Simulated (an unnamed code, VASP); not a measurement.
# Cross-check of H4C2SeSO2 between VASP and the unnamed code

Wanted: the spread between two codes on one cell, functional and k mesh. The cell is taken from a series of runs on this material, whose earlier steps may have relaxed, scaled, displaced or heated it; both programs get it as it stands.

Program: the unnamed code. Level of theory: plane waves, with VASP 6.6.1 beside it; PBE, spin-orbit coupling. Results are calculated unless marked as measured.

**1. The structure**

Symmetry: Pc, No. 7, monoclinic system. Conventional cell: a = 5.620 Å, b = 5.429 Å, c = 8.799 Å, α = 90.00°, β = 117.82°, γ = 90.00°. Nearest to H lie 1 C at 1.09 Å. H has 1 C at 1.09 Å nearest. Nearest to C lie 2 H at 1.09 Å and 1 S at 1.80 Å and 1 Se at 1.98 Å. C has 2 H at 1.09 Å and 1 S at 1.79 Å and 1 Se at 1.99 Å nearest. Farther neighbours and most contacts between anions are not listed.

**2. VASP: single point, PBE, spin-orbit coupling**

A single point takes one fixed geometry, so differences don't come from the geometry; what else differs is listed under the comparison.

Lines of VASP's logs that name or quote its potential files are left out.

The input, INCAR:

```
SYSTEM = H4C2SeSO2
PREC = Accurate
ENCUT = 600
EDIFF = 1E-06
NELM = 200
ISMEAR = 0
SIGMA = 0.01
LREAL = .FALSE.
ALGO = Normal
GGA = PE
LNONCOLLINEAR = .TRUE.
MAGMOM = 0 0 0 0 0 0 0 0 0 0 0 0 0 0 0 0 0 0 0 0 0 0 0 0 0 0 0 0 0 0 0 0 0 0 0 0 0 0 0 0 0 0 0 0 0 0 0 0 0 0 0 0 0 0 0 0 0 0 0 0
NBANDS = 112
GGA_COMPAT = .FALSE.
LASPH = .TRUE.
LSORBIT = .TRUE.
LORBIT = 11
LWAVE = .FALSE.
LCHARG = .FALSE.
ISIF = 2
EFERMI = MIDGAP
KPAR = 4
```

The input, POSCAR:

```
H4C2SeSO2
1.0
    5.6201000000      0.0000000000      0.0000000000
    0.0000000000      5.4290000000      0.0000000000
   -4.1064155037      0.0000000000      7.7821554370
H C Se S O
8 4 2 2 4
Direct
    0.9903275064      0.7473635647      0.4660418871
    0.9903275064      0.2526364353      0.9660418871
    0.9526666536      0.4949916995      0.3188623577
    0.9526666536      0.5050083005      0.8188623577
    0.3242621606      0.9254302466      0.9991609007
    0.3242621606      0.0745697534      0.4991609007
    0.4578783155      0.1133202744      0.1941292844
    0.4578783155      0.8866797256      0.6941292844
    0.8719629278      0.6686019466      0.3380623345
    0.8719629278      0.3313980534      0.8380623345
    0.4713629967      0.9401030733      0.1349322238
    0.4713629967      0.0598969267      0.6349322238
    0.4847737869      0.6468803937      0.2741171740
    0.4847737869      0.3531196063      0.7741171740
    0.8080090367      0.8871242417      0.1698405285
    0.8080090367      0.1128757583      0.6698405285
    0.9794800703      0.1049310127      0.2322299963
    0.9794800703      0.8950689873      0.7322299963
    0.8018265455      0.7599013105      0.0217933131
    0.8018265455      0.2400986895      0.5217933131
```

The input, KPOINTS:

```
Automatic mesh
0
Gamma
6 4 4
0 0 0
```

The projector-augmented-wave data sets are H, C, Se, S and O (PBE family, release 64).

On the command line:

```
> mpirun -np 4 vasp_ncl
```

Numbers of over 12 decimals in the logs are rounded to 6 here.

Log:

```text
[banner, memory and clock lines left out]
running    4 mpi-ranks, on    1 nodes
 distrk:  each k-point on    1 cores,    4 groups
 distr:  one band on    1 cores,    1 groups

 POSCAR found type information on POSCAR H C SeS O
 POSCAR found :  5 types and      20 ions
|                                                                             |
|               ----> ADVICE to this user running VASP <----                  |
|                                                                             |
|     You have a (more or less) 'large supercell' and for larger cells it     |
|     might be more efficient to use real-space projection operators.         |
|     Therefore, try LREAL= Auto in the INCAR file.                           |
|     Mind: For very accurate calculation, you might also keep the            |
|     reciprocal projection scheme (i.e. LREAL=.FALSE.).                      |
|                                                                             |

 LDA part: xc-table for (Slater+PW92), standard interpolation
 POSCAR, INCAR and KPOINTS ok, starting setup
 FFT: planning ... GRIDC
 FFT: planning ... GRID_SOFT
 FFT: planning ... GRID
 WAVECAR not read
 entering main loop
       N       E                     dE             d eps       ncg     rms          rms(c)
DAV:   1     0.422484418886E+03    0.42248E+03   -0.36017E+04 16144   0.128E+03
DAV:   2    -0.726440785014E+02   -0.49513E+03   -0.47060E+03 20000   0.263E+02
DAV:   3    -0.115657018913E+03   -0.43013E+02   -0.42539E+02 20416   0.786E+01
DAV:   4    -0.116388454991E+03   -0.73144E+00   -0.72825E+00 20216   0.111E+01
DAV:   5    -0.116404687078E+03   -0.16232E-01   -0.16213E-01 20000   0.159E+00    0.494E+01
DAV:   6    -0.105043051232E+03    0.11362E+02   -0.27931E+01 18080   0.234E+01    0.309E+01
DAV:   7    -0.104857011466E+03    0.18604E+00   -0.52548E+00 20088   0.931E+00    0.574E+00
DAV:   8    -0.104769464555E+03    0.87547E-01   -0.34290E-01 19352   0.258E+00    0.240E+00
DAV:   9    -0.104762955012E+03    0.65095E-02   -0.89688E-02 19752   0.119E+00    0.778E-01
DAV:  10    -0.104763797610E+03   -0.84260E-03   -0.43764E-03 19552   0.312E-01    0.386E-01
DAV:  11    -0.104764732715E+03   -0.93511E-03   -0.28389E-03 19056   0.232E-01    0.199E-01
DAV:  12    -0.104765266174E+03   -0.53346E-03   -0.48324E-04 18368   0.114E-01    0.675E-02
DAV:  13    -0.104765442883E+03   -0.17671E-03   -0.15906E-04 18248   0.617E-02    0.262E-02
DAV:  14    -0.104765459868E+03   -0.16985E-04   -0.23219E-05 20008   0.238E-02    0.195E-02
DAV:  15    -0.104765463188E+03   -0.33197E-05   -0.44675E-06 18032   0.106E-02    0.492E-03
DAV:  16    -0.104765464010E+03   -0.82212E-06   -0.13661E-06 16688   0.540E-03
   1 F= -.10476546E+03 E0= -.10476546E+03  d E =0.000000E+00  mag=    -0.0000    -0.0000     0.0000
```

Hardware: 4 MPI ranks of Intel Xeon Platinum 8259CL at 2.50GHz (Skylake/Cascade Lake), shared host.

From OUTCAR (step 2):

```text
ion  position               nearest neighbor table
   1  0.990  0.747  0.466-   9 1.09
   2  0.990  0.253  0.966-  10 1.09
   3  0.953  0.495  0.319-   9 1.09
   4  0.953  0.505  0.819-  10 1.09
   5  0.324  0.925  0.999-  11 1.09
   6  0.324  0.075  0.499-  12 1.09
   7  0.458  0.113  0.194-  11 1.09
   8  0.458  0.887  0.694-  12 1.09
   9  0.872  0.669  0.338-   3 1.09   1 1.09  15 1.80  13 1.98
  10  0.872  0.331  0.838-   4 1.09   2 1.09  16 1.80  14 1.98
  11  0.471  0.940  0.135-   5 1.09   7 1.09  15 1.79  13 1.99
  12  0.471  0.060  0.635-   6 1.09   8 1.09  16 1.79  14 1.99
  13  0.485  0.647  0.274-   9 1.98  11 1.99  15 2.72
  14  0.485  0.353  0.774-  10 1.98  12 1.99  16 2.72
  15  0.808  0.887  0.170-  19 1.46  17 1.46  11 1.79   9 1.80  13 2.72
  16  0.808  0.113  0.670-  20 1.46  18 1.46  12 1.79  10 1.80  14 2.72
  17  0.979  0.105  0.232-  15 1.46
  18  0.979  0.895  0.732-  16 1.46
  19  0.802  0.760  0.022-  15 1.46
  20  0.802  0.240  0.522-  16 1.46

  LATTYP: Found a simple monoclinic cell.
 ALAT       =     5.6201000000
 B/A-ratio  =     0.9659970463
 C/A-ratio  =     1.4106510560
 COS(beta)  =    -0.1909289223

 Subroutine GETGRP returns: Found  2 space group operations
 (whereof  1 operations were pure point group operations)

The static configuration has the point symmetry C_1 .
 The point group associated with its full space group is C_1h.

 Found     72 irreducible k-points:

   k-points           NKPTS =     72   k-points in BZ     NKDIM =     72   number of bands    NBANDS=    112

   dimension x,y,z NGX =    48 NGY =   48 NGZ =   70
   dimension x,y,z NGXF=    96 NGYF=   96 NGZF=  140

   ENCUT  =  600.0 eV  44.10 Ry    6.64 a.u.  11.22 10.84 17.57*2*pi/ulx,y,z

   NELECT =      72.0000    total number of electrons

 k-points in reciprocal lattice and weights: Automatic mesh
   0.00000000  0.00000000  0.00000000       0.010
   0.16666667  0.00000000 -0.00000000       0.010
  -0.16666667  0.00000000  0.00000000       0.010
   0.33333333  0.00000000  0.00000000       0.010
  -0.33333333  0.00000000  0.00000000       0.010
   0.50000000  0.00000000  0.00000000       0.010
   0.00000000  0.25000000  0.00000000       0.021
   0.16666667  0.25000000 -0.00000000       0.021
  -0.16666667 -0.25000000  0.00000000       0.021
[...]
77       5.3237      0.00000
    ...

 k-point     3 :      -0.1667    0.0000    0.0000
  band No.  band energies     occupation
    ...
     68      -1.0091      1.00000
     69       0.3584      1.00000
     70       0.3748      1.00000
     71       0.4725      1.00000
     72       0.4732      1.00000
     73       4.6610      0.00000
     74       4.6726      0.00000
     75       4.7784      0.00000
     76       4.7974      0.00000
     77       5.3237      0.00000
    ...

 k-point     4 :       0.3333    0.0000    0.0000
  band No.  band energies     occupation
    ...
     68      -1.0778      1.00000
     69       0.3152      1.00000
     70       0.3344      1.00000
     71       0.5299      1.00000
     72       0.5313      1.00000
     73       4.2552      0.00000
     74       4.2828      0.00000
     75       4.5272      0.00000
     76       4.5713      0.00000
     77       4.8826      0.00000
    ...

 k-point     5 :      -0.3333    0.0000    0.0000
  band No.  band energies     occupation
    ...
     68      -1.0778      1.00000
     69       0.3152      1.00000
     70       0.3344      1.00000
     71       0.5299      1.00000
     72       0.5313      1.00000
     73       4.2552      0.00000
     74       4.2828      0.00000
     75       4.5272      0.00000
     76       4.5713      0.00000
     77       4.8826      0.00000
    ...

  Total        1.9349192      1.1405216      1.3251893      0.0000000      0.0000000     -0.0995190
  in kB       13.0559844      7.6957386      8.9417952      0.0000000      0.0000000     -0.6715102
  external PRESSURE =       9.8978394 kB  Pullay stress =       0.0000000 kB

  energy-cutoff  :      600.00
  volume of cell :      237.45
      direct lattice vectors                 reciprocal lattice vectors
     5.620100000  0.000000000  0.000000000     0.177932777  0.000000000  0.093889915
     0.000000000  5.429000000  0.000000000     0.000000000  0.184195985  0.000000000
    -4.106415504  0.000000000  7.782155437     0.000000000  0.000000000  0.128499104

 POSITION                                       TOTAL-FORCE (eV/Angst)
 -----------------------------------------------------------------------------------
      3.65198      4.05744      3.62681         0.003635      0.012434      0.011758
      1.59877      1.37156      7.51789         0.003635     -0.012434      0.011758
      4.04470      2.68731      2.48144         0.010392     -0.013812     -0.009161
      1.99149      2.74169      6.37251         0.010392      0.013812     -0.009161
     -2.28058      5.02416      7.77563         0.001886     -0.002671     -0.018735
     -0.22738      0.40484      3.88455         0.001886      0.002671     -0.018735
      1.77615      0.61522      1.51074         0.002678      0.014634      0.008817
     -0.27706      4.81378      5.40182         0.002678     -0.014634      0.008817
      3.51229      3.62984      2.63085         0.030300      0.024516     -0.018178
      1.45909      1.79916      6.52193         0.030300     -0.024516     -0.018178
      2.09502      5.10382      1.05006         0.036657      0.016759     -0.007626
      0.04181      0.32518      4.94114         0.036657     -0.016759     -0.007626
      1.59884      3.51191      2.13322        -0.052897     -0.041049      0.014220
     -0.45437      1.91709      6.02430        -0.052897      0.041049      0.014220
      3.84366      4.81620      1.32173         0.173102      0.065655     -0.089475
      1.79045      0.61280      5.21280         0.173102     -0.065655     -0.089475
      4.55114      0.56967      1.80725        -0.112269     -0.201262     -0.088828
      2.49794      4.85933      5.69833        -0.112269      0.201262     -0.088828
      4.41685      4.12550      0.16960        -0.093483      0.124991      0.197208
      2.36365      1.30350      4.06068        -0.093483     -0.124991      0.197208
 -----------------------------------------------------------------------------------
    total drift:                               -0.000867     -0.000000      0.000393

  FREE ENERGIE OF THE ION-ELECTRON SYSTEM (eV)
  ---------------------------------------------------
  free  energy   TOTEN  =      -104.7654640097 eV

  energy  without entropy=     -104.7654640097  energy(sigma->0) =     -104.76546401

 Spin-Orbit-Coupling matrix elements
 Ion:    1  E_soc:     -0.0000000
 Ion:    2  E_soc:     -0.0000000
 Ion:    3  E_soc:     -0.0000000
 Ion:    4  E_soc:     -0.0000000
 Ion:    5  E_soc:     -0.0000000
 Ion:    6  E_soc:     -0.0000000
 Ion:    7  E_soc:     -0.0000000
 Ion:    8  E_soc:     -0.0000000
 Ion:    9  E_soc:     -0.0000005
 Ion:   10  E_soc:     -0.0000005
 Ion:   11  E_soc:     -0.0000004
 Ion:   12  E_soc:     -0.0000004
 Ion:   13  E_soc:     -0.0403321
 Ion:   14  E_soc:     -0.0403321
 Ion:   15  E_soc:     -0.0013729
 Ion:   16  E_soc:     -0.0013729
 Ion:   17  E_soc:     -0.0002052
 Ion:   18  E_soc:     -0.0002052
 Ion:   19  E_soc:     -0.0001888
 Ion:   20  E_soc:     -0.0001888

 total charge
# of ion       s       p       d       tot
------------------------------------------
    1        0.629   0.050   0.000   0.679
    2        0.629   0.050   0.000   0.679
    3        0.625   0.051   0.000   0.675
    4        0.625   0.051   0.000   0.675
    5        0.625   0.051   0.000   0.676
    6        0.625   0.051   0.000   0.676
    7        0.627   0.050   0.000   0.676
    8        0.627   0.050   0.000   0.676
    9        0.854   1.688   0.000   2.541
   10        0.854   1.688   0.000   2.541
   11        0.854   1.689   0.000   2.542
   12        0.854   1.689   0.000   2.542
   13        1.476   2.299   0.069   3.844
   14        1.476   2.299   0.069   3.844
   15        1.266   2.291   0.000   3.556
   16        1.266   2.291   0.000   3.556
   17        1.593   3.524   0.000   5.117
   18        1.593   3.524   0.000   5.117
   19        1.593   3.524   0.000   5.117
   20        1.593   3.524   0.000   5.117
--------------------------------------------------
tot         20.280  30.431   0.138  50.849

 magnetization (x)
# of ion       s       p       d       tot
------------------------------------------
    1        0.000  -0.000   0.000   0.000
    2       -0.000   0.000   0.000  -0.000
    3        0.000  -0.000   0.000   0.000
    4       -0.000   0.000   0.000  -0.000
    5        0.000  -0.000   0.000   0.000
    6       -0.000   0.000   0.000  -0.000
    7        0.000  -0.000   0.000  -0.000
    8       -0.000   0.000   0.000   0.000
    9       -0.000  -0.000   0.000  -0.000
   10        0.000   0.000   0.000   0.000
   11       -0.000  -0.000   0.000  -0.000
   12        0.000   0.000   0.000   0.000
   13       -0.000  -0.000   0.000  -0.000
   14        0.000   0.000  -0.000   0.000
   15       -0.000   0.000   0.000   0.000
   16        0.000  -0.000   0.000  -0.000
   17        0.000  -0.000   0.000  -0.000
   18       -0.000   0.000   0.000   0.000
   19        0.000  -0.000   0.000  -0.000
   20       -0.000   0.000   0.000   0.000
--------------------------------------------------
tot          0.000   0.000   0.000   0.000

 magnetization (y)
# of ion       s       p       d       tot
------------------------------------------
    1        0.000  -0.000   0.000  -0.000
    2        0.000  -0.000   0.000  -0.000
    3       -0.000   0.000   0.000  -0.000
    4       -0.000   0.000   0.000  -0.000
    5       -0.000  -0.000   0.000  -0.000
    6       -0.000  -0.000   0.000  -0.000
    7        0.000   0.000   0.000   0.000
    8        0.000   0.000   0.000   0.000
    9        0.000   0.000   0.000   0.000
   10        0.000   0.000   0.000   0.000
   11        0.000   0.000   0.000   0.000
   12        0.000   0.000   0.000   0.000
   13        0.000  -0.000   0.000  -0.000
   14        0.000  -0.000   0.000  -0.000
   15        0.000  -0.000   0.000  -0.000
   16        0.000  -0.000   0.000  -0.000
   17        0.000   0.000   0.000   0.000
   18        0.000   0.000   0.000   0.000
   19        0.000   0.000   0.000   0.000
   20        0.000   0.000   0.000   0.000
--------------------------------------------------
tot          0.000   0.000   0.000   0.000

 magnetization (z)
# of ion       s       p       d       tot
------------------------------------------
    1       -0.000  -0.000   0.000  -0.000
    2        0.000   0.000   0.000   0.000
    3       -0.000  -0.000   0.000  -0.000
    4        0.000   0.000   0.000   0.000
    5        0.000  -0.000   0.000   0.000
    6       -0.000   0.000   0.000  -0.000
    7       -0.000   0.000   0.000  -0.000
    8        0.000  -0.000   0.000   0.000
    9       -0.000  -0.000   0.000  -0.000
   10        0.000   0.000   0.000   0.000
   11        0.000  -0.000   0.000   0.000
   12       -0.000   0.000   0.000  -0.000
   13       -0.000  -0.000   0.000  -0.000
   14        0.000   0.000  -0.000   0.000
   15       -0.000   0.000   0.000  -0.000
   16        0.000  -0.000   0.000   0.000
   17       -0.000   0.000   0.000   0.000
   18        0.000  -0.000   0.000  -0.000
   19       -0.000  -0.000   0.000  -0.000
   20        0.000   0.000   0.000   0.000
--------------------------------------------------
tot          0.000   0.000   0.000   0.000

[... 1 further part left out ...]
```

The run ends at a pressure of 0.99 GPa, with forces up to 0.25 eV/Å.

(Part 1 of 2 ends here.)

[Lines on the potential files, build, host, timing and source positions are cut from VASP's logs without a mark.]

[Logs are printed without paths, hosts, clocks, repeated set-up lines and the standing remarks that a program may print on its own settings, such as how far it seeks lower states.]

[Hosts, paths, dates, database ids (printed as entryN), source tags and the programs' standing remarks are cut or masked in the printed files.]

[VASP runs that did not converge can be left out without a line of their own.]
